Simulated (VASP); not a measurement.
# Gap of SnS2 (Berndtite-2T), level by level, part 2 of 8

How does the gap of SnS2 (Berndtite-2T) depend on the functional? LASPH is on for some levels and off for others; the table marks which. The start is a cell from a database of measured crystal structures.

VASP 6.6.1, plane waves and PAW; the level of theory is named at each step.

Still holding for the runs below: Spin-orbit coupling is off here; with elements this heavy it splits and shifts levels by tenths of an eV or more.

So far, least gap on mesh and path (eV): step 2 (bands, level LDA, k 4×4×3) 1.25.

The database entry behind the starting cell differs from later determinations by our own check (c about 0.5 % short), so it need not match the best structure at ambient conditions.

## (3) Bands with PBEsol, k 4×4×3

This step: PBEsol; plane waves and PAW (Sn_d, S) (VASP 6.6.1).

PBEsol restores the gradient expansion of exchange and is tuned for the cells of solids.

INCAR

```
SYSTEM = SnS2
PREC = Accurate
ENCUT = 400
EDIFF = 1E-06
NELM = 100
ISMEAR = 0
SIGMA = 0.02
LREAL = .FALSE.
ALGO = Normal
GGA = PS
NBANDS = 26
LORBIT = 11
LWAVE = .FALSE.
LCHARG = .FALSE.
KPAR = 4
```

POSCAR

```
SnS2
1.0
    3.6390000000      0.0000000000      0.0000000000
   -1.8195000000      3.1514664444      0.0000000000
    0.0000000000      0.0000000000      5.8680000000
Sn S
1 2
Direct
    0.0000000000      0.0000000000      0.0000000000
    0.3333333333      0.6666666667      0.2500000000
    0.6666666667      0.3333333333      0.7500000000
```

KPOINTS

```
Automatic mesh
0
Gamma
4 4 3
0 0 0
```

KPOINTS_OPT

```
Line mode
16
Line-mode
Reciprocal
  0.00000000   0.00000000   0.00000000 GAMMA
  0.50000000   0.00000000   0.00000000 M

  0.50000000   0.00000000   0.00000000 M
  0.33333333   0.33333333   0.00000000 K

  0.33333333   0.33333333   0.00000000 K
  0.00000000   0.00000000   0.00000000 GAMMA

  0.00000000   0.00000000   0.00000000 GAMMA
  0.00000000   0.00000000   0.50000000 A

  0.00000000   0.00000000   0.50000000 A
  0.50000000   0.00000000   0.50000000 L

  0.50000000   0.00000000   0.50000000 L
  0.33333333   0.33333333   0.50000000 H

  0.33333333   0.33333333   0.50000000 H
  0.00000000   0.00000000   0.50000000 A

  0.50000000   0.00000000   0.50000000 L
  0.50000000   0.00000000   0.00000000 M

  0.33333333   0.33333333   0.00000000 K
  0.33333333   0.33333333   0.50000000 H
```

The projector-augmented-wave data sets are Sn_d and S (PBE family, release 64).

Started as:

```bash
$ mpirun -np 4 vasp_std
```

Numbers of over 12 decimals in the logs are rounded to 6 here.

Log:

```text
[banner, memory and clock lines left out]
running    4 mpi-ranks, on    1 nodes
 distrk:  each k-point on    1 cores,    4 groups
 distr:  one band on    1 cores,    1 groups

 POSCAR found type information on POSCAR SnS
 POSCAR found :  2 types and       3 ions
 [... a notice as in an earlier step ...]

 LDA part: xc-table for (Slater+PW92), standard interpolation
 POSCAR, INCAR and KPOINTS ok, starting setup
 FFT: planning ... GRIDC
 FFT: planning ... GRID_SOFT
 FFT: planning ... GRID
 WAVECAR not read
 entering main loop
       N       E                     dE             d eps       ncg     rms          rms(c)
DAV:   1     0.189855812490E+03    0.18986E+03   -0.98113E+03   514   0.990E+02
DAV:   2     0.947011525107E+01   -0.18039E+03   -0.16946E+03   520   0.324E+02
DAV:   3    -0.138183438873E+02   -0.23288E+02   -0.22975E+02   576   0.925E+01
DAV:   4    -0.146380052659E+02   -0.81966E+00   -0.81849E+00   560   0.189E+01
DAV:   5    -0.146593002191E+02   -0.21295E-01   -0.21290E-01   650   0.304E+00    0.865E+00
DAV:   6    -0.142192860275E+02    0.44001E+00   -0.65340E-01   686   0.796E+00    0.593E+00
DAV:   7    -0.141813476994E+02    0.37938E-01   -0.21920E-01   618   0.275E+00    0.165E+00
DAV:   8    -0.141783279902E+02    0.30197E-02   -0.24173E-02   680   0.127E+00    0.577E-01
DAV:   9    -0.141783421320E+02   -0.14142E-04   -0.19133E-03   544   0.271E-01    0.175E-01
DAV:  10    -0.141783368904E+02    0.52416E-05   -0.22131E-04   624   0.777E-02    0.613E-02
DAV:  11    -0.141783651099E+02   -0.28219E-04   -0.38364E-05   514   0.316E-02    0.139E-02
DAV:  12    -0.141783654209E+02   -0.31105E-06   -0.15366E-06   528   0.755E-03
   1 F= -.14178365E+02 E0= -.14178365E+02  d E =-.134246E-11
 Start KPOINTS_OPT (optional k-point list driver)
k-point batch [1-9\144]
       N       E                     dE             ncg
DAV:   1     0.431631171269E+03   -0.68732E+03      538
DAV:   2    -0.119347124686E+04   -0.16251E+04      504
DAV:   3    -0.140174117162E+04   -0.20827E+03      576
DAV:   4    -0.140880839209E+04   -0.70672E+01      582
DAV:   5    -0.140898396104E+04   -0.17557E+00      604
DAV:   6    -0.140899071726E+04   -0.67562E-02      584
DAV:   7    -0.140899115408E+04   -0.43682E-03      686
DAV:   8    -0.140899115722E+04   -0.31395E-05      552
DAV:   9    -0.140899115728E+04   -0.64316E-07      436
[...]
k-point batch [136-144\144]
       N       E                     dE             ncg
DAV:   1     0.284400361099E+03   -0.75262E+04      534
DAV:   2    -0.132418796083E+04   -0.16086E+04      516
DAV:   3    -0.152824442390E+04   -0.20406E+03      570
DAV:   4    -0.153518555119E+04   -0.69411E+01      544
DAV:   5    -0.153537443415E+04   -0.18888E+00      672
DAV:   6    -0.153537869882E+04   -0.42647E-02      584
DAV:   7    -0.153537898572E+04   -0.28690E-03      712
DAV:   8    -0.153537898875E+04   -0.30298E-05      520
DAV:   9    -0.153537898886E+04   -0.10662E-06      432
```

Run time: 49 s. Hardware: 4 MPI ranks of AMD EPYC 7R43, shared host; peak memory 0.51 GiB.

From OUTCAR (step 3):

```text
The static configuration has the point symmetry D_3d.

 Found      9 irreducible k-points:

   NELECT =      26.0000    total number of electrons

 E-fermi :   4.8415

 k-point     1 :       0.0000    0.0000    0.0000
  band No.  band energies     occupation
    ...
      9       4.0948      2.00000
     10       4.0948      2.00000
     11       4.3829      2.00000
     12       4.3829      2.00000
     13       4.7544      2.00000
     14       6.6349      0.00000
     15       8.2620      0.00000
     16      10.1084      0.00000
     17      10.1084      0.00000
     18      13.5997      0.00000
    ...

 k-point     2 :       0.2500    0.0000    0.0000
  band No.  band energies     occupation
    ...
      9       1.2009      2.00000
     10       2.5179      2.00000
     11       2.8439      2.00000
     12       4.5567      2.00000
     13       4.6065      2.00000
     14       7.3061      0.00000
     15       9.3449      0.00000
     16      10.8617      0.00000
     17      10.9730      0.00000
     18      11.8408      0.00000
    ...

  Total        0.7356589      0.7356589      0.3864163      0.0000000      0.0000000      0.0000000
  in kB       17.5146812     17.5146812      9.1998602      0.0000000      0.0000000      0.0000000
  external PRESSURE =      14.7430742 kB  Pullay stress =       0.0000000 kB

 POSITION                                       TOTAL-FORCE (eV/Angst)
 -----------------------------------------------------------------------------------
      0.00000      0.00000      0.00000        -0.000000     -0.000000      0.000000
     -0.00000      2.10098      1.46700        -0.000000      0.000000      0.039624
      1.81950      1.05049      4.40100         0.000000      0.000000     -0.039624
 -----------------------------------------------------------------------------------
    total drift:                               -0.000000      0.000000      0.000000

  FREE ENERGIE OF THE ION-ELECTRON SYSTEM (eV)
  ---------------------------------------------------
  free  energy   TOTEN  =       -14.1783654209 eV

  energy  without entropy=      -14.1783654209  energy(sigma->0) =      -14.17836542

 total charge
# of ion       s       p       d       tot
------------------------------------------
    1        1.017   1.070  10.156  12.242
    2        1.358   2.326   0.000   3.684
    3        1.358   2.326   0.000   3.684
--------------------------------------------------
tot          3.733   5.721  10.156  19.610

[... 8 parts as in an earlier step ...]

[... 5 further parts left out ...]
```

The PAW data sets were made with PBE, which is usual practice but a small mismatch for other functionals.

Numbers from this step:

| Quantity | Value |
| --- | --- |
| free energy (TOTEN) | -14.18 eV |
| Fermi energy | 4.841 eV |
| pressure | 1.474 GPa |
| least gap on mesh and path | 1.326 eV |
| least direct gap on mesh and path | 1.850 eV |
| least direct gap at k | 0.5, 0, 0.2333 |

Electronic bands along the path, in eV, zero at the valence-band top; v1 is the highest filled band, c1 the lowest empty one:

| point | v4 | v3 | v2 | v1 | c1 | c2 | c3 | c4 |
| --- | --- | --- | --- | --- | --- | --- | --- | --- |
| Γ | -0.67 | -0.38 | -0.38 | -0.01 | 1.87 | 3.50 | 5.34 | 5.34 |
| 0.47 of the way | -2.10 | -1.83 | -0.17 | -0.15 | 2.64 | 4.54 | 6.06 | 6.08 |
| M | -2.83 | -2.63 | -1.10 | -0.31 | 1.63 | 4.34 | 5.78 | 6.04 |
| 0.53 of the way | -3.33 | -2.80 | -1.31 | -1.16 | 2.04 | 5.84 | 6.03 | 6.74 |
| K | -3.66 | -3.31 | -1.48 | -1.48 | 1.94 | 6.92 | 6.92 | 7.70 |
| 0.47 of the way | -3.47 | -1.46 | -1.33 | -0.22 | 2.67 | 5.74 | 5.82 | 6.43 |
| Γ | -0.67 | -0.38 | -0.38 | -0.01 | 1.87 | 3.50 | 5.34 | 5.34 |
| 0.47 of the way | -0.72 | -0.72 | -0.31 | -0.31 | 2.53 | 3.54 | 5.22 | 5.22 |
| A | -0.76 | -0.76 | -0.24 | -0.24 | 3.07 | 3.58 | 5.08 | 5.08 |
| 0.53 of the way | -1.86 | -1.72 | -1.33 | -0.45 | 2.17 | 5.02 | 6.16 | 6.44 |
| L | -2.46 | -1.87 | -0.78 | -0.67 | 1.41 | 4.55 | 5.41 | 6.24 |
| 0.53 of the way | -3.62 | -2.75 | -0.58 | -0.40 | 2.39 | 5.10 | 5.75 | 6.30 |
| H | -4.19 | -3.70 | -0.37 | -0.37 | 3.03 | 5.25 | 5.25 | 7.01 |
| 0.47 of the way | -2.83 | -1.92 | -0.84 | -0.82 | 2.71 | 5.27 | 6.29 | 6.33 |
| A | -0.76 | -0.76 | -0.24 | -0.24 | 3.07 | 3.58 | 5.08 | 5.08 |
| jump to L | -2.46 | -1.87 | -0.78 | -0.67 | 1.41 | 4.55 | 5.41 | 6.24 |
| 0.53 of the way | -2.56 | -2.48 | -0.79 | -0.47 | 1.38 | 4.41 | 6.12 | 6.39 |
| M | -2.83 | -2.63 | -1.10 | -0.31 | 1.63 | 4.34 | 5.78 | 6.04 |
| jump to K | -3.66 | -3.31 | -1.48 | -1.48 | 1.94 | 6.92 | 6.92 | 7.70 |
| 0.47 of the way | -3.94 | -3.49 | -0.97 | -0.97 | 2.40 | 6.10 | 6.10 | 7.40 |
| H | -4.19 | -3.70 | -0.37 | -0.37 | 3.03 | 5.25 | 5.25 | 7.01 |

Of the projections kept (Sn, S), the largest for each band there; the rest of the weight can lie on other orbitals:

| point | v4 | v3 | v2 | v1 | c1 | c2 | c3 | c4 |
| --- | --- | --- | --- | --- | --- | --- | --- | --- |
| Γ | S 0.80 | S 0.90 | S 0.90 | S 0.92 | S 0.55 | Sn 0.67 | Sn 0.82 | Sn 0.82 |
| M | S 0.78 | S 0.67 | S 0.87 | S 0.91 | Sn 0.50 | Sn 0.64 | Sn 0.53 | Sn 0.69 |
| K | S 0.67 | S 0.62 | S 0.92 | S 0.92 | S 0.54 | S 0.61 | S 0.61 | Sn 0.54 |
| Γ | S 0.80 | S 0.90 | S 0.90 | S 0.92 | S 0.55 | Sn 0.67 | Sn 0.82 | Sn 0.82 |
| A | S 0.81 | S 0.81 | S 0.90 | S 0.90 | S 0.57 | Sn 0.69 | Sn 0.86 | Sn 0.86 |
| L | S 0.66 | S 0.75 | S 0.89 | S 0.91 | S 0.51 | S 0.61 | Sn 0.81 | Sn 0.80 |

The gap is 1.33 eV, indirect. Against LDA that is +0.08 eV; the cost is about the same.

## (4) Bands with PBE, k 4×4×3

This step: PBE; plane waves and PAW (Sn_d, S) (VASP 6.6.1).

PBE, the usual starting point, adds the gradient of the density.

INCAR, as its differences from that of step 3:

```diff
@@ -9,3 +9,3 @@
 ALGO = Normal
-GGA = PS
+GGA = PE
 NBANDS = 26
```

POSCAR is that of step 3.

KPOINTS is that of step 3.

KPOINTS_OPT is that of step 3.

Started as:

```bash
$ mpirun -np 4 vasp_std
```

Log:

```text
[banner, memory and clock lines left out]
running    4 mpi-ranks, on    1 nodes
[...]
LDA part: xc-table for (Slater+PW92), standard interpolation
 POSCAR, INCAR and KPOINTS ok, starting setup
[...]
entering main loop
       N       E                     dE             d eps       ncg     rms          rms(c)
DAV:   1     0.191803087680E+03    0.19180E+03   -0.98337E+03   514   0.992E+02
DAV:   2     0.107075276297E+02   -0.18110E+03   -0.17032E+03   512   0.325E+02
DAV:   3    -0.127421541148E+02   -0.23450E+02   -0.23136E+02   584   0.929E+01
DAV:   4    -0.135659392055E+02   -0.82379E+00   -0.82253E+00   576   0.190E+01
[...]
DAV:  10    -0.130574500744E+02    0.10266E-04   -0.28519E-04   640   0.940E-02    0.674E-02
DAV:  11    -0.130575086226E+02   -0.58548E-04   -0.71955E-05   514   0.438E-02    0.176E-02
DAV:  12    -0.130575090311E+02   -0.40850E-06   -0.30537E-06   624   0.101E-02
   1 F= -.13057509E+02 E0= -.13057509E+02  d E =-.634411E-14
 Start KPOINTS_OPT (optional k-point list driver)
k-point batch [1-9\144]
       N       E                     dE             ncg
DAV:   1     0.451234906638E+03   -0.66771E+03      538
DAV:   2    -0.118139240427E+04   -0.16326E+04      504
DAV:   3    -0.139054278463E+04   -0.20915E+03      576
DAV:   4    -0.139763028293E+04   -0.70875E+01      584
DAV:   5    -0.139780909745E+04   -0.17881E+00      616
DAV:   6    -0.139781502996E+04   -0.59325E-02      592
DAV:   7    -0.139781539542E+04   -0.36546E-03      672
DAV:   8    -0.139781539995E+04   -0.45301E-05      536
DAV:   9    -0.139781540026E+04   -0.30642E-06      424
[...]
k-point batch [136-144\144]
       N       E                     dE             ncg
DAV:   1     0.305498515576E+03   -0.75051E+04      534
DAV:   2    -0.131048049999E+04   -0.16160E+04      516
DAV:   3    -0.151507164321E+04   -0.20459E+03      570
DAV:   4    -0.152204796479E+04   -0.69763E+01      544
DAV:   5    -0.152223802178E+04   -0.19006E+00      664
DAV:   6    -0.152224295544E+04   -0.49337E-02      584
DAV:   7    -0.152224325655E+04   -0.30111E-03      728
DAV:   8    -0.152224325855E+04   -0.20004E-05      512
DAV:   9    -0.152224325865E+04   -0.99572E-07      440
```

Elapsed: 56 s, on 4 MPI ranks; peak memory 0.53 GiB; 3.6 min of CPU time.

OUTCAR, selected parts (step 4):

```text
  Total        2.0768642      2.0768642      1.5375265      0.0000000      0.0000000      0.0000000
  in kB       49.4463049     49.4463049     36.6056686      0.0000000      0.0000000      0.0000000
  external PRESSURE =      45.1660928 kB  Pullay stress =       0.0000000 kB

 POSITION                                       TOTAL-FORCE (eV/Angst)
 -----------------------------------------------------------------------------------
      0.00000      0.00000      0.00000        -0.000000      0.000000      0.000000
     -0.00000      2.10098      1.46700         0.000000     -0.000000      0.188216
      1.81950      1.05049      4.40100        -0.000000      0.000000     -0.188216
 -----------------------------------------------------------------------------------
    total drift:                               -0.000000      0.000000      0.000000

  FREE ENERGIE OF THE ION-ELECTRON SYSTEM (eV)
  ---------------------------------------------------
  free  energy   TOTEN  =       -13.0575090311 eV

  energy  without entropy=      -13.0575090311  energy(sigma->0) =      -13.05750903

[... 2 parts as in an earlier step ...]

[... 1 further part left out ...]
[key lines of the parts left out:]
E-fermi :   4.9184
```

At this level the cell is under a pressure of 4.5 GPa, so at these settings it is away from equilibrium.

Electronic bands along the path, in eV, zero at the valence-band top; v1 is the highest filled band, c1 the lowest empty one:

| point | v4 | v3 | v2 | v1 | c1 | c2 | c3 | c4 |
| --- | --- | --- | --- | --- | --- | --- | --- | --- |
| Γ | -0.66 | -0.38 | -0.38 | -0.01 | 1.98 | 3.64 | 5.43 | 5.43 |
| 0.47 of the way | -2.06 | -1.81 | -0.16 | -0.15 | 2.71 | 4.67 | 6.14 | 6.18 |
| M | -2.78 | -2.59 | -1.06 | -0.31 | 1.71 | 4.47 | 5.92 | 6.12 |
| 0.53 of the way | -3.27 | -2.75 | -1.27 | -1.12 | 2.11 | 5.95 | 6.17 | 6.83 |
| K | -3.60 | -3.25 | -1.44 | -1.44 | 2.03 | 6.99 | 6.99 | 7.76 |
| 0.47 of the way | -3.41 | -1.44 | -1.29 | -0.22 | 2.72 | 5.84 | 5.93 | 6.52 |
| Γ | -0.66 | -0.38 | -0.38 | -0.01 | 1.98 | 3.64 | 5.43 | 5.43 |
| 0.47 of the way | -0.71 | -0.71 | -0.31 | -0.31 | 2.61 | 3.68 | 5.31 | 5.31 |
| A | -0.75 | -0.75 | -0.24 | -0.24 | 3.13 | 3.72 | 5.17 | 5.17 |
| 0.53 of the way | -1.83 | -1.69 | -1.29 | -0.44 | 2.25 | 5.14 | 6.27 | 6.52 |
| L | -2.42 | -1.84 | -0.76 | -0.66 | 1.49 | 4.68 | 5.53 | 6.37 |
| 0.53 of the way | -3.56 | -2.70 | -0.57 | -0.39 | 2.46 | 5.23 | 5.85 | 6.39 |
| H | -4.13 | -3.63 | -0.37 | -0.37 | 3.07 | 5.36 | 5.36 | 7.10 |
| 0.47 of the way | -2.78 | -1.89 | -0.82 | -0.79 | 2.76 | 5.39 | 6.38 | 6.42 |
| A | -0.75 | -0.75 | -0.24 | -0.24 | 3.13 | 3.72 | 5.17 | 5.17 |
| jump to L | -2.42 | -1.84 | -0.76 | -0.66 | 1.49 | 4.68 | 5.53 | 6.37 |
| 0.53 of the way | -2.52 | -2.43 | -0.76 | -0.46 | 1.47 | 4.55 | 6.24 | 6.47 |
| M | -2.78 | -2.59 | -1.06 | -0.31 | 1.71 | 4.47 | 5.92 | 6.12 |
| jump to K | -3.60 | -3.25 | -1.44 | -1.44 | 2.03 | 6.99 | 6.99 | 7.76 |
| 0.47 of the way | -3.87 | -3.43 | -0.95 | -0.95 | 2.46 | 6.19 | 6.19 | 7.48 |
| H | -4.13 | -3.63 | -0.37 | -0.37 | 3.07 | 5.36 | 5.36 | 7.10 |

Of the projections kept (Sn, S), the largest for each band there; the rest of the weight can lie on other orbitals:

| point | v4 | v3 | v2 | v1 | c1 | c2 | c3 | c4 |
| --- | --- | --- | --- | --- | --- | --- | --- | --- |
| Γ | S 0.81 | S 0.90 | S 0.90 | S 0.92 | S 0.55 | Sn 0.68 | Sn 0.82 | Sn 0.82 |
| M | S 0.78 | S 0.68 | S 0.88 | S 0.91 | Sn 0.50 | Sn 0.64 | Sn 0.54 | Sn 0.69 |
| K | S 0.67 | S 0.63 | S 0.92 | S 0.92 | S 0.54 | S 0.61 | S 0.61 | Sn 0.55 |
| Γ | S 0.81 | S 0.90 | S 0.90 | S 0.92 | S 0.55 | Sn 0.68 | Sn 0.82 | Sn 0.82 |
| A | S 0.82 | S 0.82 | S 0.90 | S 0.90 | S 0.57 | Sn 0.69 | Sn 0.86 | Sn 0.86 |
| L | S 0.66 | S 0.76 | S 0.89 | S 0.91 | S 0.51 | S 0.60 | Sn 0.81 | Sn 0.80 |

The gap is 1.42 eV, indirect. Against LDA that is +0.17 eV; this run took 1.2 times the core time.

[end of part 2 of 8]

[Lines on the potential files, build, host, timing and source positions are cut from VASP's logs without a mark.]

[Logs are printed without paths, hosts, clocks, repeated set-up lines and the standing remarks that a program may print on its own settings, such as how far it seeks lower states.]

[Hosts, paths, dates, database ids (printed as entryN), source tags and the programs' standing remarks are cut or masked in the printed files.]

[A measured line is paired with the nearest computed mode of its activity, which favours agreement.]

[In band tables of VASP the shares of atoms and orbitals are scaled to a sum of 1 inside the atoms' spheres.]
